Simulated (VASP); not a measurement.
# Si (I4_1/amd) in VASP: a series of runs

Si is run at these levels: PBE; tasks: single point.

All numbers are computed with VASP 6.6.1; they aren't measurements. Logs are shortened: lines on timing, memory, paths and dates and some standing lists are left out, and cuts for length are marked.

## (1) The cell of the first run

The structure is tetragonal, space group I4_1/amd (No. 141). The conventional cell has a = 4.657 Å, b = 4.657 Å, c = 2.531 Å, α = 90.00°, β = 90.00°, γ = 90.00°. Within 3.2 Å of Si (site symmetry -4m2) lie 10 Si at 2.41 to 3.00 Å.

## (2) Single point, PBE (strained)

INCAR

```
PREC = Accurate
ENCUT = 520
EDIFF = 1E-7
ISMEAR = 0
SIGMA = 0.1
LREAL = False
LASPH = True
NELM = 80
ALGO = Normal
ISIF = 2
LWAVE = False
LCHARG = False
GGA = PE
NBANDS = 11
```

KPOINTS

```
regular mesh
0
Gamma
  18 18 18
```

POSCAR

```
Si
1.0
   -2.3285216070      2.3285216070      1.2653676026
    2.3285216070     -2.3285216070      1.2653676026
    2.3285216070      2.3285216070     -1.2653676026
Si
2
Direct
    0.2500000000      0.7500000000      0.5000000000
    0.5000000000      0.5000000000      0.0000000000
```

Potentials or basis: VASP PAW PBE potentials, release 64 (Si).

Run with:

```bash
> cat potpaw_PBE.64/Si/POTCAR > POTCAR
> mpirun -np 1 vasp_std > vasp.out
```

OUTCAR:

```text
PREC = Accurate
   ENCUT = 520
   EDIFF = 1E-7
   ISMEAR = 0
   LREAL = False
   LASPH = True
   NELM = 80
   ISIF = 2
   GGA = PE

 ion  position               nearest neighbor table
   1  0.250  0.750  0.500-   2 2.41   2 2.41   2 2.41   2 2.41   2 3.00   2 3.00   2 3.00   2 3.00

   2  0.500  0.500  0.000-   1 2.41   1 2.41   1 2.41   1 2.41   1 3.00   1 3.00   1 3.00   1 3.00

  LATTYP: Found a body centered tetragonal cell.
 ALAT       =     4.6570432140
 C/A-ratio  =     0.5434210268

  Lattice vectors:

 A1 = (  -2.3285216070,   2.3285216070,   1.2653676026)
 A2 = (   2.3285216070,  -2.3285216070,   1.2653676026)
 A3 = (   2.3285216070,   2.3285216070,  -1.2653676026)

Analysis of symmetry for initial positions (statically):
=====================================================================
 Subroutine PRICEL returns:
 Original cell was already a primitive cell.

 Routine SETGRP: Setting up the symmetry group for a
 body centered tetragonal supercell.

 Subroutine GETGRP returns: Found 16 space group operations
 (whereof  8 operations were pure point group operations)
 out of a pool of 16 trial point group operations.

The static configuration has the point symmetry D_2d.
 The point group associated with its full space group is D_4h.

Analysis of symmetry for dynamics (positions and initial velocities):
=====================================================================
 Subroutine PRICEL returns:
 Original cell was already a primitive cell.

 Routine SETGRP: Setting up the symmetry group for a
 body centered tetragonal supercell.

 Subroutine GETGRP returns: Found 16 space group operations
 (whereof  8 operations were pure point group operations)
 out of a pool of 16 trial point group operations.

The dynamic configuration has the point symmetry D_2d.
 The point group associated with its full space group is D_4h.

 Subroutine INISYM returns: Found 16 space group operations
 (whereof  8 operations are pure point group operations),
 and found     1 'primitive' translations

----------------------------------------------------------------------------------------

                                     Primitive cell

  volume of cell :      27.4434

  direct lattice vectors                    reciprocal lattice vectors
    -2.328521607  2.328521607  1.265367603     0.000000000  0.214728521  0.395142091
     2.328521607 -2.328521607  1.265367603     0.214728521  0.000000000  0.395142091
     2.328521607  2.328521607 -1.265367603     0.214728521  0.214728521  0.000000000

  length of vectors
     3.527772799  3.527772799  3.527772799     0.449717255  0.449717255  0.303671986

  position of ions in fractional coordinates (direct lattice)
     0.250000000  0.750000000  0.500000000
     0.500000000  0.500000000  0.000000000

  ion indices of the primitive-cell ions
   primitive index   ion index
                 1           1
                 2           2

----------------------------------------------------------------------------------------

 KPOINTS: regular mesh

Automatic generation of k-mesh.
 Grid dimensions read from file:
 generate k-points for:   18   18   18

 Generating k-lattice:

  Cartesian coordinates                     Fractional coordinates (reciprocal lattice)
     0.000000000  0.011929362  0.021952338     0.055555556 -0.000000000  0.000000000
     0.011929362  0.000000000  0.021952338    -0.000000000  0.055555556  0.000000000
     0.011929362  0.011929362  0.000000000     0.000000000  0.000000000  0.055555556

  Length of vectors
     0.024984292  0.024984292  0.016870666

  Shift w.r.t. Gamma in fractional coordinates (k-lattice)
     0.000000000  0.000000000  0.000000000

 Subroutine IBZKPT returns following result:
 ===========================================

 Found    480 irreducible k-points:

 Following reciprocal coordinates:
            Coordinates               Weight
  0.000000  0.000000  0.000000      1.000000
  0.055556  0.000000 -0.000000      8.000000
  0.111111  0.000000 -0.000000      8.000000
  0.166667  0.000000  0.000000      8.000000
  0.222222  0.000000  0.000000      8.000000
  0.277778 -0.000000  0.000000      8.000000
[... 16 lines left out ...]
 -0.277778  0.055556 -0.000000     16.000000
 -0.222222  0.055556  0.000000     16.000000
 [... further k-points ...]
   k-points           NKPTS =    480   k-points in BZ     NKDIM =    480   number of bands    NBANDS=     11
   number of dos      NEDOS =    301   number of ions     NIONS =      2
   total plane-waves  NPLWV =  21952
   dimension x,y,z NGX =    28 NGY =   28 NGZ =   28
   dimension x,y,z NGXF=    56 NGYF=   56 NGZF=   56
   ions per type =               2
   NGX,Y,Z   is equivalent  to a cutoff of  13.19, 13.19, 13.19 a.u.
   NGXF,Y,Z  is equivalent  to a cutoff of  26.39, 26.39, 26.39 a.u.
 SYSTEM =  unknown system
   PREC   = accura    normal or accurate (medium, high low for compatibility)
   ISTART =      0    job   : 0-new  1-cont  2-samecut
   ICHARG =      2    charge: 1-file 2-atom 10-const
   ISPIN  =      1    spin polarized calculation?
   LNONCOLLINEAR =      F non collinear calculations
   LSORBIT =      F    spin-orbit coupling
   LASPH  =      T    aspherical Exc in radial PAW
   ENCUT  =  520.0 eV  38.22 Ry    6.18 a.u.   6.56  6.56  6.56*2*pi/ulx,y,z
   NELM   =     80;   NELMIN=  2; NELMDL= -5     # of ELM steps
   EDIFF  = 0.1E-06   stopping-criterion for ELM
   LREAL  =      F    real-space projection
   EDIFFG = 0.1E-05   stopping-criterion for IOM
   NSW    =      0    number of steps for IOM
   IBRION =     -1    ionic relax: 0-MD 1-quasi-New 2-CG
   NFREE  =      0    steps in history (QN), initial steepest desc. (CG)
   ISIF   =      2    stress and relaxation
   ISYM   =      2    0-nonsym 1-usesym 2-fastsym
   POTIM  = 0.5000    time-step for ionic-motion
   TEBEG  =    0.0;   TEEND  =   0.0 temperature during run
   PSTRESS=    0.0 pullay stress
   NELECT =       8.0000    total number of electrons
   NUPDOWN=      -1.0000    fix difference up-down
   EMIN   =  10.00;   EMAX   =-10.00  energy-range for DOS
   EFERMI =   0.00;   METHOD = LEGACY
   ISMEAR =     0;   SIGMA  =   0.10  broadening in eV -4-tet -1-fermi 0-gaus
   EFERMI_NEDOS =   21; number of points for ismear=-14 and -15
   IALGO  =     38    algorithm
   IMIX   =      4    mixing-type and parameters
     AMIX     =   0.40;   BMIX     =  1.00
     AMIX_MAG =   1.60;   BMIX_MAG =  1.00
  volume/ion in A,a.u.               =      13.72        92.60
  Fermi-wavevector in a.u.,A,eV,Ry     =   1.085490  2.051278 16.031583  1.178288
  Thomas-Fermi vector in A             =   2.221605
   LORBIT       =      0    0 simple, 1 ext, 2 COOP (PROOUT), +10 PAW based schemes
   GGA     = PE    functional components
   LHFCALC =     F    Hartree Fock is set to
   AEXX    =    0.0000 exact exchange contribution
   IVDW    =     0    specifies the selected vdW correction
   LEPSILON=     F    determine dielectric tensor
   LRPA    =     F    only Hartree local field effects (RPA)
 non-spin polarized calculation
 Gauss-broadening in eV      SIGMA  =   0.10
  energy-cutoff  :      520.00
  volume of cell :       27.44
 maximum number of plane-waves:       762
   NGX = 13   NGY = 13   NGZ = 13

 number of electron       8.0000001 magnetization

 Free energy of the ion-electron system (eV)
  ---------------------------------------------------
  ext. energy  EPLUGINS =         0.00000000
  ---------------------------------------------------
  free energy    TOTEN  =       -10.12864089 eV

  energy without entropy =      -10.12454809  energy(sigma->0) =      -10.12659449

 E-fermi :  10.5239     XC(G=0): -11.3343

 val. band max:       10.5227585977   @ k =  -0.2222   0.4444   0.1111
 cond. band min:      10.5242945161   @ k =   0.3889   0.2778   0.0000
 fundamental gap:      0.0015359185
 Fermi energy:        10.5239055505

 k-point     1 :       0.0000    0.0000    0.0000
  band No.  band energies     occupation
      1      -4.1566      2.00000
      2       7.7223      2.00000
      3       7.7223      2.00000
      4       8.6237      2.00000
      5      11.5995      0.00000
      6      18.4449      0.00000
      7      20.1921      0.00000
      8      20.1921      0.00000
      9      20.8952      0.00000
     10      21.2342      0.00000
     11      22.2441      0.00000

 k-point     2 :       0.0556    0.0000   -0.0000
  band No.  band energies     occupation
      1      -4.0663      2.00000
      2       7.4323      2.00000
      3       7.6743      2.00000
      4       9.0652      2.00000
      5      11.8145      0.00000
      6      17.9850      0.00000
      7      19.3216      0.00000
      8      20.1118      0.00000
      9      20.2466      0.00000
     10      21.4346      0.00000
     11      22.6342      0.00000

 k-point     3 :       0.1111    0.0000   -0.0000
  band No.  band energies     occupation
      1      -3.7957      2.00000
      2       7.0497      2.00000
      3       7.5729      2.00000
      4       9.8898      2.00000
      5      12.4132      0.00000
      6      16.9380      0.00000
      7      17.4693      0.00000
      8      19.4859      0.00000
      9      19.5988      0.00000
     10      20.4576      0.00000
     11      22.2360      0.00000

 k-point     4 :       0.1667    0.0000    0.0000
  band No.  band energies     occupation
      1      -3.3456      2.00000
      2       6.7917      2.00000
      3       7.4968      2.00000
      4      10.8142      0.00004
      5      13.2995      0.00000
      6      15.2938      0.00000
      7      15.8420      0.00000
      8      18.3445      0.00000
      9      18.3503      0.00000
     10      19.5716      0.00000
     11      21.9784      0.00000

 k-point     5 :       0.2222    0.0000    0.0000
  band No.  band energies     occupation
      1      -2.7174      2.00000
      2       6.6871      2.00000
      3       7.5034      2.00000
      4      11.3778      0.00000
      5      13.6370      0.00000
      6      14.3253      0.00000
      7      14.6029      0.00000
      8      16.9340      0.00000
      9      17.4139      0.00000
     10      18.7059      0.00000
     11      22.2980      0.00000
[... 211 lines left out ...]
 k-point    21 :      -0.3889    0.0556   -0.0000
  band No.  band energies     occupation
      1      -0.6548      2.00000
      2       6.1996      2.00000
      3       7.7451      2.00000
      4       8.0462      2.00000
      5      11.7181      0.00000
      6      13.9331      0.00000
      7      15.2384      0.00000
      8      16.3824      0.00000
      9      18.1244      0.00000
     10      18.9333      0.00000
     11      23.3102      0.00000

 k-point    22 :      -0.3333    0.0556    0.0000
  band No.  band energies     occupation
      1      -1.6706      2.00000
      2       5.9498      2.00000
      3       7.5605      2.00000
      4       9.8811      2.00000
      5      12.8162      0.00000
      6      14.6186      0.00000
      7      15.0712      0.00000
      8      16.2522      0.00000
      9      17.4219      0.00000
     10      18.6825      0.00000
     11      22.5647      0.00000

 k-point    23 :      -0.2778    0.0556   -0.0000
  band No.  band energies     occupation
      1      -2.5141      2.00000
      2       5.8486      2.00000
      3       7.4333      2.00000
      4      11.4754      0.00000
      5      13.6819      0.00000
      6      14.1966      0.00000
      7      15.2478      0.00000
      8      16.7671      0.00000
      9      17.4389      0.00000
     10      19.3234      0.00000
     11      22.0232      0.00000

 k-point    24 :      -0.2222    0.0556    0.0000
  band No.  band energies     occupation
      1      -3.1823      2.00000
      2       5.9077      2.00000
      3       7.4308      2.00000
      4      11.3773      0.00000
      5      14.0527      0.00000
      6      14.9754      0.00000
      7      15.3646      0.00000
      8      17.7747      0.00000
      9      18.6536      0.00000
     10      20.0328      0.00000
     11      21.8619      0.00000

 [... further k-points ...]

------------------------ aborting loop because EDIFF is reached ----------------------------------------

  FORCE on cell =-STRESS in cart. coord.  units (eV):
  Direction    XX          YY          ZZ          XY          YZ          ZX
  --------------------------------------------------------------------------------------
  -------------------------------------------------------------------------------------
  Total        2.6086574      2.6086574      2.6855077      0.0000000      0.0000000      0.0000000
  in kB      152.2966626    152.2966626    156.7832764      0.0000000      0.0000000      0.0000000
  external PRESSURE =     153.7922005 kB  Pullay stress =       0.0000000 kB

 VOLUME and BASIS-vectors are now :
 -----------------------------------------------------------------------------
  energy-cutoff  :      520.00
  volume of cell :       27.44
      direct lattice vectors                 reciprocal lattice vectors
    -2.328521607  2.328521607  1.265367603     0.000000000  0.214728521  0.395142091
     2.328521607 -2.328521607  1.265367603     0.214728521  0.000000000  0.395142091
     2.328521607  2.328521607 -1.265367603     0.214728521  0.214728521  0.000000000

 POSITION                                       TOTAL-FORCE (eV/Angst)
 -----------------------------------------------------------------------------------
      2.32852      0.00000      0.63268        -0.000000     -0.000000     -0.000000
      0.00000      0.00000      1.26537         0.000000      0.000000      0.000000
 -----------------------------------------------------------------------------------
    total drift:                                0.000000      0.000000      0.000000

  FREE ENERGIE OF THE ION-ELECTRON SYSTEM (eV)
  ---------------------------------------------------
  free  energy   TOTEN  =       -10.1286408861 eV

  energy  without entropy=      -10.1245480894  energy(sigma->0) =      -10.12659449
```

Wall time 78 s (1 thread of Intel Xeon Platinum 8488C (Sapphire Rapids), shared host); peak memory 0.24 GiB.

What came out:

| Property | Result |
| --- | --- |
| Free energy | -10.1286 eV |
| Pressure | 15.4 GPa |
| Band gap on the k mesh | zero (band 4 reaches 12.78 eV, above the bottom of band 5 at 5.77 eV) |

Caveat: the cell differs from its parent crystal (strained).

## (3) Single point, PBE

This run uses another cell than the first one, of 14.95 Å³/atom, 1.090 times its volume.

INCAR

```
SYSTEM = Si
  PREC = Accurate
  ENCUT = 500
  EDIFF = 1E-6
  ISMEAR = 0
  SIGMA = 0.1
  LREAL = .FALSE.
  LASPH = .TRUE.
  NELM = 120
  ALGO = Normal
  ISIF = 2
  LWAVE = .FALSE.
  LCHARG = .FALSE.
  GGA = PE
  NBANDS = 11
  GGA_COMPAT = .FALSE.
```

KPOINTS

```
regular mesh
0
G
  8 8 8
  0 0 0
```

POSCAR

```
Si
1.0
   -2.3713723045      2.3713723045      1.3292653899
    2.3713723045     -2.3713723045      1.3292653899
    2.3713723045      2.3713723045     -1.3292653899
Si
2
Direct
    0.2500000000      0.7500000000      0.5000000000
    0.5000000000      0.5000000000      0.0000000000
```

Potentials or basis: VASP PAW PBE potentials, release 64 (Si).

Run with:

```bash
> cat potpaw_PBE.64/Si/POTCAR > POTCAR
> mpirun -np 1 vasp_std > vasp.out
```

Run time: 35 s. Hardware: 1 thread of AMD EPYC 7R43 (Zen 3), shared host; peak memory 0.12 GiB.

Results (log left out):

```
Free energy            : -10.2530 eV
Pressure               : 3.4 GPa
Band gap on the k mesh : zero (band 4 reaches 11.60 eV, above the bottom of band 5 at 6.29 eV)
```

Stress tensor (GPa, compression positive):
```
3.13 0.00 0.00
0.00 3.13 0.00
0.00 0.00 3.84
```

Levels at points of the mesh, in eV from the Fermi level:
| k point | band 1 | band 2 | band 3 | band 4 | band 5 | band 6 | band 7 | band 8 |
| --- | --- | --- | --- | --- | --- | --- | --- | --- |
| (0.00, 0.00, 0.00) | -13.95 | -2.49 | -2.49 | -1.79 | 1.50 | 7.47 | 9.09 | 9.10 |
| (0.50, 0.00, 0.00) | -7.81 | -6.95 | -2.15 | -1.89 | -1.54 | 1.00 | 4.56 | 5.48 |
| (0.50, 0.50, 0.00) | -10.79 | -10.79 | 0.36 | 0.36 | 2.72 | 2.72 | 8.10 | 8.10 |
| (0.50, 0.50, 0.50) | -8.31 | -8.31 | -6.91 | -6.91 | 5.47 | 5.47 | 13.30 | 13.30 |
